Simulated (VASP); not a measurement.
# Dynamics of NiGe at finite temperature

Wanted: temperature, pressure and structure of NiGe along a short trajectory. The start is a cell from a database of measured crystal structures.

Method: PBE, spin-polarised from a ferromagnetic start; plane waves and PAW (Ge, Ni), in VASP 6.6.1.

### Step 1. The starting structure

It takes space group Pnma (No. 62, orthorhombic). The conventional cell has a = 5.381 Å, b = 3.428 Å, c = 5.811 Å, α = 90.00°, β = 90.00°, γ = 90.00°. Nearest to Ge lie 6 Ni at 2.33 to 2.49 Å. Nearest to Ni lie 6 Ge at 2.33 to 2.49 Å. Farther neighbours are not listed.

Coordinates:

```cif
data_structure
_symmetry_space_group_name_H-M 'Pnma'
_symmetry_Int_Tables_number 62
_cell_length_a 5.3810
_cell_length_b 3.4280
_cell_length_c 5.8110
_cell_angle_alpha 90.000
_cell_angle_beta 90.000
_cell_angle_gamma 90.000
_cell_volume 107.19
loop_
_atom_site_label
_atom_site_type_symbol
_atom_site_symmetry_multiplicity
_atom_site_Wyckoff_symbol
_atom_site_fract_x
_atom_site_fract_y
_atom_site_fract_z
_atom_site_occupancy
Ge1 Ge 4 c 0.31200 0.75000 0.91700 1
Ni1 Ni 4 c 0.49500 0.75000 0.31000 1
```

### Step 2. Relax the host

First cell and atoms are relaxed at a raised cutoff, so that later runs start from this functional's own cell.

File INCAR:

```
SYSTEM = NiGe
PREC = Accurate
ENCUT = 360
EDIFF = 1E-06
NELM = 120
ISMEAR = 0
SIGMA = 0.1
LREAL = .FALSE.
ALGO = Normal
GGA = PE
NBANDS = 43
ISPIN = 2
MAGMOM = 0 0 0 0 1 1 1 1
LASPH = .TRUE.
LMAXMIX = 4
LORBIT = 11
LWAVE = .FALSE.
LCHARG = .FALSE.
KPAR = 4
IBRION = 2
NSW = 40
ISIF = 3
EDIFFG = -0.02
POTIM = 0.4
```

File POSCAR:

```
NiGe
1.0
    5.3810000000      0.0000000000      0.0000000000
    0.0000000000      3.4280000000      0.0000000000
    0.0000000000      0.0000000000      5.8110000000
Ge Ni
4 4
Direct
    0.3120000000      0.7500000000      0.9170000000
    0.6880000000      0.2500000000      0.0830000000
    0.1880000000      0.2500000000      0.4170000000
    0.8120000000      0.7500000000      0.5830000000
    0.4950000000      0.7500000000      0.3100000000
    0.5050000000      0.2500000000      0.6900000000
    0.0050000000      0.2500000000      0.8100000000
    0.9950000000      0.7500000000      0.1900000000
```

File KPOINTS:

```
Automatic mesh
0
Gamma
4 6 4
0 0 0
```

The projector-augmented-wave data sets are Ge and Ni (PBE family, release 64).

Started as:

```
> mpirun -np 4 vasp_std
```

What it wrote:

```text
[banner, memory and clock lines left out]
running    4 mpi-ranks, on    1 nodes
 distrk:  each k-point on    1 cores,    4 groups
 distr:  one band on    1 cores,    1 groups

 POSCAR found type information on POSCAR GeNi
 POSCAR found :  2 types and       8 ions
 LDA part: xc-table for (Slater+PW92), standard interpolation
 POSCAR, INCAR and KPOINTS ok, starting setup
 FFT: planning ... GRIDC
 FFT: planning ... GRID_SOFT
 FFT: planning ... GRID
 WAVECAR not read
 entering main loop
       N       E                     dE             d eps       ncg     rms          rms(c)
DAV:   1     0.322632821274E+03    0.32263E+03   -0.18464E+04  6192   0.113E+03
DAV:   2    -0.204180206072E+02   -0.34305E+03   -0.32394E+03  6215   0.281E+02
DAV:   3    -0.461535441268E+02   -0.25736E+02   -0.24668E+02  7199   0.909E+01
DAV:   4    -0.467105330261E+02   -0.55699E+00   -0.55429E+00  7263   0.131E+01
DAV:   5    -0.467198091511E+02   -0.92761E-02   -0.92743E-02  8380   0.144E+00    0.237E+01
DAV:   6    -0.546888728138E+02   -0.79691E+01   -0.67886E+01  7195   0.120E+02    0.322E+01
DAV:   7    -0.424039738684E+02    0.12285E+02   -0.27470E+01  7229   0.778E+01    0.385E+00
DAV:   8    -0.424594121328E+02   -0.55438E-01   -0.26037E+00  8534   0.122E+01    0.317E+00
DAV:   9    -0.423742440311E+02    0.85168E-01   -0.29815E-01  7562   0.632E+00    0.691E-01
DAV:  10    -0.423740888088E+02    0.15522E-03   -0.12505E-02  7904   0.980E-01    0.369E-01
DAV:  11    -0.423740014626E+02    0.87346E-04   -0.11413E-03  7391   0.292E-01    0.168E-01
DAV:  12    -0.423740702384E+02   -0.68776E-04   -0.49010E-04  8150   0.240E-01    0.116E-01
DAV:  13    -0.423740718610E+02   -0.16226E-05   -0.13194E-04  7544   0.144E-01    0.455E-02
DAV:  14    -0.423740647440E+02    0.71170E-05   -0.23740E-05  8025   0.486E-02    0.157E-02
DAV:  15    -0.423740630346E+02    0.17094E-05   -0.26065E-06  5195   0.103E-02    0.620E-03
DAV:  16    -0.423740620372E+02    0.99744E-06   -0.45062E-07  3563   0.708E-03
   1 F= -.42374062E+02 E0= -.42370961E+02  d E =-.423741E+02  mag=    -0.0001
 curvature:   0.00 expect dE= 0.000E+00 dE for cont linesearch  0.000E+00
 trial: gam= 0.00000 g(F)=  0.490E-02 g(S)=  0.106E+00 ort = 0.000E+00 (trialstep = 0.100E+01)
 search vector abs. value=  0.111E+00
 bond charge predicted
       N       E                     dE             d eps       ncg     rms          rms(c)
DAV:   1    -0.439038059350E+02   -0.15297E+01   -0.12478E+01  6899   0.412E+01    0.114E+01
DAV:   2    -0.460238887159E+02   -0.21201E+01   -0.21870E+01  7033   0.641E+01    0.159E+01
DAV:   3    -0.424512851188E+02    0.35726E+01   -0.75628E+00  7105   0.416E+01    0.256E+00
DAV:   4    -0.424258245508E+02    0.25461E-01   -0.31557E-01  6658   0.415E+00    0.135E+00
DAV:   5    -0.424059813757E+02    0.19843E-01   -0.17186E-02  9193   0.162E+00    0.278E-01
DAV:   6    -0.424055720034E+02    0.40937E-03   -0.37301E-03  6534   0.342E-01    0.611E-02
DAV:   7    -0.424055952868E+02   -0.23283E-04   -0.11370E-04  9403   0.623E-02    0.339E-02
DAV:   8    -0.424056090025E+02   -0.13716E-04   -0.18536E-05  7758   0.222E-02    0.827E-03
DAV:   9    -0.424056081573E+02    0.84523E-06   -0.32819E-06  5244   0.157E-02
   2 F= -.42405608E+02 E0= -.42403116E+02  d E =-.315461E-01  mag=     0.0000
[...]
3 F= -.42412037E+02 E0= -.42409382E+02  d E =-.379753E-01  mag=    -0.0000
[...]
4 F= -.42414834E+02 E0= -.42412472E+02  d E =-.279692E-02  mag=     0.0000
[...]
5 F= -.42416448E+02 E0= -.42414373E+02  d E =-.441032E-02  mag=     0.0000
[...]
6 F= -.42416479E+02 E0= -.42414436E+02  d E =-.444209E-02  mag=     0.0000
 curvature:  -1.21 expect dE=-0.342E-03 dE for cont linesearch -0.497E-08
 trial: gam= 0.09293 g(F)=  0.178E-03 g(S)=  0.104E-03 ort = 0.394E-05 (trialstep = 0.123E+01)
 search vector abs. value=  0.316E-03
 bond charge predicted
       N       E                     dE             d eps       ncg     rms          rms(c)
DAV:   1    -0.424179784292E+02   -0.14989E-02   -0.34138E-02  7829   0.135E+00    0.343E-01
DAV:   2    -0.424199593097E+02   -0.19809E-02   -0.18475E-02  7091   0.191E+00    0.479E-01
DAV:   3    -0.424167119946E+02    0.32473E-02   -0.76490E-03  7017   0.131E+00    0.667E-02
DAV:   4    -0.424166674093E+02    0.44585E-04   -0.32187E-04  6676   0.104E-01    0.215E-02
DAV:   5    -0.424166631705E+02    0.42388E-05   -0.24117E-05  7683   0.573E-02    0.540E-03
DAV:   6    -0.424166640778E+02   -0.90735E-06   -0.43761E-06  6495   0.144E-02
   7 F= -.42416664E+02 E0= -.42414644E+02  d E =-.184613E-03  mag=    -0.0000
 trial-energy change:   -0.000185  1 .order   -0.000222   -0.000346   -0.000098
 step:   1.7094(harm=  1.7094)  dis= 0.00169  next Energy=   -42.416721 (dE=-0.241E-03)
 reached required accuracy - stopping structural energy minimisation
```

Run time: 3.2 min. Hardware: 4 MPI ranks of Intel Xeon Platinum 8259CL at 2.50GHz (Skylake/Cascade Lake), shared host; peak memory 1.1 GiB; 13 min of CPU time.

The logs omit lines about the potential files and the build; timing stands in the text.

OUTCAR, selected parts (step 2):

```text
ion  position               nearest neighbor table
   1  0.312  0.750  0.917-   8 2.33   6 2.40   6 2.40   7 2.46   7 2.46   5 2.49   2 2.82   2 2.82

  LATTYP: Found a simple orthorhombic cell.
 ALAT       =     3.4280000000
 B/A-ratio  =     1.5697199533
 C/A-ratio  =     1.6951575263

 Subroutine GETGRP returns: Found  8 space group operations
 (whereof  2 operations were pure point group operations)

The static configuration has the point symmetry S_2 .
 The point group associated with its full space group is D_2h.

 Found     36 irreducible k-points:

   k-points           NKPTS =     36   k-points in BZ     NKDIM =     36   number of bands    NBANDS=     43

   dimension x,y,z NGX =    36 NGY =   24 NGZ =   36
   dimension x,y,z NGXF=    72 NGYF=   48 NGZF=   72

   ENCUT  =  360.0 eV  26.46 Ry    5.14 a.u.   8.32  5.30  8.99*2*pi/ulx,y,z

   NELECT =      56.0000    total number of electrons

 k-points in reciprocal lattice and weights: Automatic mesh
   0.00000000  0.00000000  0.00000000       0.010
   0.25000000  0.00000000  0.00000000       0.021
   0.50000000  0.00000000  0.00000000       0.010
   0.00000000  0.16666667  0.00000000       0.021
   0.25000000  0.16666667  0.00000000       0.042
   0.50000000  0.16666667  0.00000000       0.021
   0.00000000  0.33333333  0.00000000       0.021
   0.25000000  0.33333333  0.00000000       0.042
   0.50000000  0.33333333  0.00000000       0.021
[...]
0.25000000  0.50000000  0.50000000       0.021
   0.50000000  0.50000000  0.50000000       0.010

 average (electrostatic) potential at core
       1 -29.1211       2 -29.1211       3 -29.1211       4 -29.1211       5 -84.1023
       6 -84.1023       7 -84.1023       8 -84.1023

 E-fermi :   7.6264

 spin component 1
 k-point     1 :       0.0000    0.0000    0.0000
  band No.  band energies     occupation
    ...
     24       5.9211      1.00000
     25       5.9331      1.00000
     26       6.5182      1.00000
     27       6.6825      1.00000
     28       7.0870      1.00000
     29       8.1076      0.00000
     30       8.2514      0.00000
     31      11.7078      0.00000
     32      11.7607      0.00000
     33      12.0292      0.00000
    ...

 k-point     2 :       0.2500    0.0000    0.0000
  band No.  band energies     occupation
    ...
     23       5.9352      1.00000
     24       5.9396      1.00000
     25       5.9853      1.00000
     26       6.2672      1.00000
     27       6.9065      1.00000
     28       7.8228      0.00274
     29       8.8444      0.00000
     30       9.5956      0.00000
     31      10.8067      0.00000
     32      10.9946      0.00000
    ...

 k-point     3 :       0.5000    0.0000    0.0000
  band No.  band energies     occupation
    ...
     22       5.6259      1.00000
     23       5.9769      1.00000
     24       5.9769      1.00000
     25       6.0361      1.00000
     26       6.0361      1.00000
     27       8.1487      0.00000
     28       8.1487      0.00000
     29       9.3003      0.00000
     30       9.3003      0.00000
     31      10.6387      0.00000
    ...

 k-point     4 :       0.0000    0.1667    0.0000
  band No.  band energies     occupation
    ...
     24       6.0202      1.00000
     25       6.2096      1.00000
     26       6.5761      1.00000
     27       6.5842      1.00000
     28       6.7965      1.00000
     29       8.2540      0.00000
     30       8.5500      0.00000
     31       9.2523      0.00000
     32       9.7429      0.00000
     33      10.7106      0.00000
    ...

 k-point     5 :       0.2500    0.1667    0.0000
  band No.  band energies     occupation
    ...
     24       6.0491      1.00000
     25       6.2562      1.00000
     26       6.3800      1.00000
     27       6.6585      1.00000
     28       7.0037      1.00000
     29       8.5215      0.00000
     30       9.4342      0.00000
     31       9.8878      0.00000
     32       9.9697      0.00000
     33      10.3229      0.00000
    ...

 k-point     6 :       0.5000    0.1667    0.0000
  band No.  band energies     occupation
    ...
     24       5.9926      1.00000
     25       6.2085      1.00000
     26       6.2085      1.00000
     27       7.4997      0.96337
     28       7.4997      0.96337
     29       8.4114      0.00000
     30       8.4114      0.00000
     31      10.3722      0.00000
     32      10.3722      0.00000
     33      11.2100      0.00000
    ...

  Total       -0.0125335     -0.0506303     -0.0599519      0.0000000      0.0000000      0.0000000
  in kB       -0.1825292     -0.7373439     -0.8730959      0.0000000      0.0000000      0.0000000
  external PRESSURE =      -0.5976563 kB  Pullay stress =       0.0000000 kB

  energy-cutoff  :      360.00
  volume of cell :      110.01
      direct lattice vectors                 reciprocal lattice vectors
     5.462638828 -0.000000000  0.000000000     0.183061709 -0.000000000  0.000000000
     0.000000000  3.427422559  0.000000000     0.000000000  0.291764433  0.000000000
     0.000000000  0.000000000  5.875991455     0.000000000  0.000000000  0.170184046

 POSITION                                       TOTAL-FORCE (eV/Angst)
 -----------------------------------------------------------------------------------
      1.69539      2.57057      5.37756        -0.007346      0.000000      0.011465
      3.76725      0.85686      0.49843         0.007346     -0.000000     -0.011465
      1.03593      0.85686      2.43956         0.007346     -0.000000      0.011465
      4.42671      2.57057      3.43643        -0.007346      0.000000     -0.011465
      2.70145      2.57057      1.82483         0.016893     -0.000000     -0.001230
      2.76119      0.85686      4.05117        -0.016893      0.000000      0.001230
      0.02987      0.85686      4.76282        -0.016893      0.000000     -0.001230
      5.43277      2.57057      1.11317         0.016893     -0.000000      0.001230
 -----------------------------------------------------------------------------------
    total drift:                                0.000000     -0.000000      0.000000

  FREE ENERGIE OF THE ION-ELECTRON SYSTEM (eV)
  ---------------------------------------------------
  free  energy   TOTEN  =       -42.4166640778 eV

  energy  without entropy=      -42.4126240352  energy(sigma->0) =      -42.41464406

 reached required accuracy - stopping structural energy minimisation

 total charge
# of ion       s       p       d       tot
------------------------------------------
    1        1.141   1.162   0.108   2.411
    2        1.141   1.162   0.108   2.411
    3        1.141   1.162   0.108   2.411
    4        1.141   1.162   0.108   2.411
    5        0.446   0.503   8.430   9.378
    6        0.446   0.503   8.430   9.378
    7        0.446   0.503   8.430   9.378
    8        0.446   0.503   8.430   9.378
--------------------------------------------------
tot          6.346   6.660  34.151  47.157

 magnetization (x)
# of ion       s       p       d       tot
------------------------------------------
    1        0.000   0.000   0.000   0.000
    2        0.000   0.000   0.000   0.000
    3        0.000   0.000   0.000   0.000
    4        0.000   0.000   0.000   0.000
    5       -0.000  -0.000  -0.000  -0.000
    6       -0.000  -0.000  -0.000  -0.000
    7       -0.000  -0.000  -0.000  -0.000
    8       -0.000  -0.000  -0.000  -0.000
--------------------------------------------------
tot         -0.000   0.000  -0.000  -0.000

[... 1 further part left out ...]
```

CONTCAR:

```
NiGe
   1.00000000000000
     5.4626388279360496   -0.0000000000000000    0.0000000000000000
     0.0000000000000000    3.4274225593422836    0.0000000000000000
     0.0000000000000000    0.0000000000000000    5.8759914552331534
  Ge              Ni
     4     4
Direct
     0.3103615230526383    0.7500000000000000    0.9151743464397349
     0.6896384769473618    0.2500000000000000    0.0848256535602651
     0.1896384769473618    0.2500000000000000    0.4151743464397349
     0.8103615230526382    0.7500000000000000    0.5848256535602651
     0.4945313839625263    0.7500000000000000    0.3105563462540947
     0.5054686160374737    0.2500000000000000    0.6894436537459052
     0.0054686160374738    0.2500000000000000    0.8105563462540948
     0.9945313839625263    0.7500000000000000    0.1894436537459052
```

The moments of the start collapse, so the state is non-magnetic; other starts or orders were not tried. The k-mesh is coarse for a metal. The data set Ge keeps the semicore shell frozen, which is cheaper and a little less accurate. The run keeps the 8 symmetry operations of its start, so it cannot find a distortion of lower symmetry.

The steps of the relaxation:

| step | energy less that of the first step (eV) | largest force (eV/Å) | pressure (GPa) | volume (Å³) |
| --- | --- | --- | --- | --- |
| 1 | 0.0000 | 0.1495 | 3.95 | 107.19 |
| 2 | -0.0315 | 0.0956 | -1.71 | 111.34 |
| 3 | -0.0380 | 0.1024 | -0.18 | 110.09 |
| 4 | -0.0408 | 0.0629 | -0.06 | 110.01 |
| 5 | -0.0424 | 0.0248 | 0.07 | 109.91 |
| 6 | -0.0424 | 0.0248 | 0.10 | 109.90 |
| 7 | -0.0426 | 0.0169 | -0.06 | 110.01 |

| conventional cell, symmetrised | before | after | change |
| --- | --- | --- | --- |
| a (Å) | 5.381 | 5.463 | +1.5 % |
| b (Å) | 3.428 | 3.427 | -0.0 % |
| c (Å) | 5.811 | 5.876 | +1.1 % |
| volume (Å³/atom) | 13.40 | 13.75 | +2.6 % |

The atoms that moved most (Å, as changes of fractional coordinates times the final cell):

| atom | dx | dy | dz | length |
| --- | --- | --- | --- | --- |
| Ge4 | -0.009 | 0.000 | 0.011 | 0.014 |
| Ge2 | 0.009 | 0.000 | 0.011 | 0.014 |
| Ge1 | -0.009 | 0.000 | -0.011 | 0.014 |
| Ge3 | 0.009 | 0.000 | -0.011 | 0.014 |

Final coordinates:

```cif
data_structure
_symmetry_space_group_name_H-M 'P 1'
_symmetry_Int_Tables_number 1
_cell_length_a 5.4626
_cell_length_b 3.4274
_cell_length_c 5.8760
_cell_angle_alpha 90.000
_cell_angle_beta 90.000
_cell_angle_gamma 90.000
_cell_volume 110.01
loop_
_atom_site_label
_atom_site_type_symbol
_atom_site_fract_x
_atom_site_fract_y
_atom_site_fract_z
_atom_site_occupancy
Ge1 Ge 0.31036 0.75000 0.91517 1
Ge2 Ge 0.68964 0.25000 0.08483 1
Ge3 Ge 0.18964 0.25000 0.41517 1
Ge4 Ge 0.81036 0.75000 0.58483 1
Ni5 Ni 0.49453 0.75000 0.31056 1
Ni6 Ni 0.50547 0.25000 0.68944 1
Ni7 Ni 0.00547 0.25000 0.81056 1
Ni8 Ni 0.99453 0.75000 0.18944 1
```

This step gave:

```yaml
electronic_cycles: 59
electrons: 56
free_energy_toten: -42.42 eV
energy_at_zero_smearing: -42.41 eV
fermi_energy: 7.626 eV
metallic: yes
```

The spin moment in the PAW sphere vanishes on all atoms.

The run ended after 7 ionic steps, 0.043 eV below its first step, once forces and stress met EDIFFG = -0.02.

(Part 1 of 3 ends here.)

[Lines on the potential files, build, host, timing and source positions are cut from VASP's logs without a mark.]

[Logs are printed without paths, hosts, clocks, repeated set-up lines and the standing remarks that a program may print on its own settings, such as how far it seeks lower states.]

[Hosts, paths, dates, database ids (printed as entryN), source tags and the programs' standing remarks are cut or masked in the printed files.]

[Runs that stopped without an error message from VASP are left out.]
